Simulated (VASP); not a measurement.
# EuTiO3: how numerical settings change the zone-centre modes

Aim: test the modes of EuTiO3 against the numerical settings. The starting structure is a measured crystal structure from the Crystallography Open Database.

Method: Kohn-Sham DFT with plane waves and PAW; LDA+U (Eu f 6 eV, Ti d 4 eV), in VASP 6.6.1.

### Step 1. Set-up

It takes space group Pm-3m (No. 221, cubic). Conventional cell: a = 3.905 Å, b = 3.905 Å, c = 3.905 Å, α = 90.00°, β = 90.00°, γ = 90.00°. Eu has 12 O at 2.76 Å nearest. Nearest to Ti lie 6 O at 1.95 Å. Nearest to O lie 2 Ti at 1.95 Å and 4 Eu at 2.76 Å. Farther neighbours and most contacts between anions are not listed.

Structure file:

```xyz
5
Lattice="3.9050 0.0000 0.0000 0.0000 3.9050 0.0000 0.0000 0.0000 3.9050" Properties=species:S:1:pos:R:3 pbc="T T T"
Eu    0.0000    0.0000    0.0000
Ti    1.9525    1.9525    1.9525
O     1.9525    0.0000    1.9525
O     0.0000    1.9525    1.9525
O     1.9525    1.9525    0.0000
```

### Step 2. Reference modes

The cell comes from a relaxation at this level, not shown (58.55 Å³).

INCAR

```
SYSTEM = EuTiO3
PREC = Accurate
ENCUT = 520
EDIFF = 1E-08
NELM = 150
ISMEAR = 0
SIGMA = 0.03
LREAL = .FALSE.
ALGO = Normal
GGA = CA
NBANDS = 37
ISPIN = 2
MAGMOM = 7 1 0 0 0
LDAU = .TRUE.
LDAUTYPE = 2
LDAUL = 3 2 -1
LDAUU = 6 4 0
LDAUJ = 0 0 0
LDAUPRINT = 1
LASPH = .TRUE.
LMAXMIX = 6
AMIX = 0.2
BMIX = 1E-04
AMIX_MAG = 0.8
BMIX_MAG = 1E-04
LORBIT = 11
LWAVE = .FALSE.
LCHARG = .FALSE.
KPAR = 8
IBRION = 6
NFREE = 2
POTIM = 0.015
NSW = 1
ISIF = 2
```

POSCAR

```
EuTiO3
1.0
    3.8830152061      0.0000000000      0.0000000000
    0.0000000000      3.8830152061      0.0000000000
    0.0000000000      0.0000000000      3.8830152061
Eu Ti O
1 1 3
Direct
    0.0000000000      0.0000000000      0.0000000000
    0.5000000000      0.5000000000      0.5000000000
    0.5000000000      0.0000000000      0.5000000000
    0.0000000000      0.5000000000      0.5000000000
    0.5000000000      0.5000000000      0.0000000000
```

KPOINTS

```
Automatic mesh
0
Gamma
6 6 6
0 0 0
```

Potentials, in the order of the species: Eu, Ti_sv and O (PBE family, release 64).

Launch:

```bash
$ mpirun -np 8 vasp_std
```

Output:

```text
[banner, memory and clock lines left out]
running    8 mpi-ranks, on    1 nodes
 distrk:  each k-point on    1 cores,    8 groups
 distr:  one band on    1 cores,    1 groups

 POSCAR found type information on POSCAR EuTiO
 POSCAR found :  3 types and       5 ions
|                                                                             |
|           W    W    AA    RRRRR   N    N  II  N    N   GGGG   !!!           |
|           W    W   A  A   R    R  NN   N  II  NN   N  G    G  !!!           |
|           W    W  A    A  R    R  N N  N  II  N N  N  G       !!!           |
|           W WW W  AAAAAA  RRRRR   N  N N  II  N  N N  G  GGG   !            |
|           WW  WW  A    A  R   R   N   NN  II  N   NN  G    G                |
|           W    W  A    A  R    R  N    N  II  N    N   GGGG   !!!           |
|                                                                             |
|     For optimal performance we recommend to set                             |
|       NCORE = 2 up to number-of-cores-per-socket                            |
|     NCORE specifies how many cores store one orbital (NPAR=cpu/NCORE).      |
|     This setting can greatly improve the performance of VASP for DFT.       |
|     The default, NCORE=1 might be grossly inefficient on modern             |
|     multi-core architectures or massively parallel machines. Do your        |
|     Unfortunately you need to use the default for GW and RPA                |
|     calculations (for HF NCORE is supported but not extensively tested      |
|     yet).                                                                   |
|                                                                             |

|                                                                             |
|               ----> ADVICE to this user running VASP <----                  |
|                                                                             |
|     You enforced a specific xc type in the INCAR file but a different       |
|     [... a line on the potential file left out ...]
|     I HOPE YOU KNOW WHAT YOU ARE DOING!                                     |
|                                                                             |

 LDA part: xc-table for (Slater(with rela. corr.)+CA(PZ))
 , standard interpolation
 POSCAR, INCAR and KPOINTS ok, starting setup
 FFT: planning ... GRIDC
 FFT: planning ... GRID_SOFT
 FFT: planning ... GRID
 WAVECAR not read
 entering main loop
       N       E                     dE             d eps       ncg     rms          rms(c)
DAV:   1     0.470434524082E+03    0.47043E+03   -0.20484E+04  4532   0.522E+03
DAV:   2     0.188051645351E+02   -0.45163E+03   -0.38759E+03  4341   0.764E+02
DAV:   3    -0.473764706354E+02   -0.66182E+02   -0.64884E+02  4783   0.193E+02
DAV:   4    -0.531971192959E+02   -0.58206E+01   -0.57913E+01  5704   0.432E+01
DAV:   5    -0.538567219283E+02   -0.65960E+00   -0.65877E+00  5014   0.129E+01    0.392E+01
DAV:   6    -0.514183961910E+02    0.24383E+01   -0.11376E+01  4610   0.369E+01    0.194E+01
DAV:   7    -0.500681187059E+02    0.13503E+01   -0.99731E+00  5131   0.269E+01    0.143E+01
DAV:   8    -0.501035628647E+02   -0.35444E-01   -0.15635E+00  4739   0.127E+01    0.128E+01
DAV:   9    -0.500774027033E+02    0.26160E-01   -0.26976E-01  5026   0.681E+00    0.854E+00
DAV:  10    -0.500689437352E+02    0.84590E-02   -0.93922E-02  4683   0.514E+00    0.427E+00
DAV:  11    -0.500623418385E+02    0.66019E-02   -0.61342E-02  5161   0.222E+00    0.203E+00
DAV:  12    -0.500662464798E+02   -0.39046E-02   -0.12783E-02  4722   0.181E+00    0.174E+00
DAV:  13    -0.500649654033E+02    0.12811E-02   -0.22288E-03  5084   0.505E-01    0.145E+00
DAV:  14    -0.500648472117E+02    0.11819E-03   -0.38193E-04  5206   0.219E-01    0.124E+00
[...]
DAV:  18    -0.500638460773E+02   -0.37621E-05   -0.27629E-05  5528   0.593E-02    0.907E-02
DAV:  19    -0.500638460646E+02    0.12701E-07   -0.57802E-06  5229   0.325E-02    0.251E-02
DAV:  20    -0.500638456768E+02    0.38780E-06   -0.20646E-06  5472   0.146E-02    0.114E-02
DAV:  21    -0.500638454725E+02    0.20425E-06   -0.13801E-06  5120   0.196E-02    0.374E-03
DAV:  22    -0.500638455029E+02   -0.30403E-07   -0.99612E-07  5451   0.116E-02    0.887E-03
DAV:  23    -0.500638455185E+02   -0.15566E-07   -0.14455E-07  4492   0.208E-03    0.685E-03
DAV:  24    -0.500638455021E+02    0.16431E-07   -0.41850E-08  3555   0.366E-03    0.610E-03
DAV:  25    -0.500638455077E+02   -0.56798E-08   -0.23795E-08  3302   0.137E-03
   1 F= -.50063846E+02 E0= -.50063846E+02  d E =-.143326E-18  mag=     7.0000
[... from here on, the cycles between the ionic steps are left out ...]
   2 F= -.50063524E+02 E0= -.50063524E+02  d E =-.149099E-18  mag=     7.0000
   3 F= -.50063524E+02 E0= -.50063524E+02  d E =-.147979E-18  mag=     7.0000
   4 F= -.50062679E+02 E0= -.50062679E+02  d E =-.108537E-18  mag=     7.0000
   5 F= -.50062679E+02 E0= -.50062679E+02  d E =-.110745E-18  mag=     7.0000
   6 F= -.50063441E+02 E0= -.50063441E+02  d E =-.136684E-18  mag=     7.0000
   7 F= -.50063441E+02 E0= -.50063441E+02  d E =-.149330E-18  mag=     7.0000
   8 F= -.50061813E+02 E0= -.50061813E+02  d E =-.138861E-18  mag=     7.0000
 Finite differences progress:
  Degree of freedom:   4/  4
  Displacement:        1/  2
  Total:               7/  8
 bond charge predicted
       N       E                     dE             d eps       ncg     rms          rms(c)
DAV:   1    -0.500558812539E+02    0.59314E-02   -0.39805E+00  5962   0.808E+00    0.278E-01
DAV:   2    -0.500631237048E+02   -0.72425E-02   -0.85364E-02  9844   0.250E+00    0.200E-01
DAV:   3    -0.500621202164E+02    0.10035E-02   -0.29177E-03  8079   0.294E-01    0.119E-01
DAV:   4    -0.500618172821E+02    0.30293E-03   -0.14322E-03  8181   0.231E-01    0.501E-02
DAV:   5    -0.500618143912E+02    0.28909E-05   -0.24895E-04  8228   0.114E-01    0.332E-02
DAV:   6    -0.500618146273E+02   -0.23612E-06   -0.43299E-05 10087   0.486E-02    0.203E-02
DAV:   7    -0.500618130847E+02    0.15426E-05   -0.86823E-06  9947   0.197E-02    0.126E-02
DAV:   8    -0.500618127894E+02    0.29527E-06   -0.22421E-06  8923   0.876E-03    0.659E-03
DAV:   9    -0.500618126341E+02    0.15528E-06   -0.65218E-07  9309   0.653E-03    0.339E-03
DAV:  10    -0.500618126390E+02   -0.48340E-08   -0.14209E-07  8494   0.284E-03    0.141E-03
DAV:  11    -0.500618126365E+02    0.24311E-08   -0.30021E-08  6403   0.146E-03
   9 F= -.50061813E+02 E0= -.50061813E+02  d E =-.170447E-18  mag=     7.0000
 Finite differences progress:
  Degree of freedom:   4/  4
  Displacement:        2/  2
  Total:               8/  8
```

It took 2.4 min on 8 MPI ranks of Intel Xeon 6975P-C (Granite Rapids), shared host; peak memory 3.8 GiB.

The logs omit lines about the potential files and the build; timing stands in the text.

[end of part 1 of 3]

[Lines on the potential files, build, host, timing and source positions are cut from VASP's logs without a mark.]

[Logs are printed without paths, hosts, clocks, repeated set-up lines and the standing remarks that a program may print on its own settings, such as how far it seeks lower states.]

[Hosts, paths, dates, database ids (printed as entryN), source tags and the programs' standing remarks are cut or masked in the printed files.]
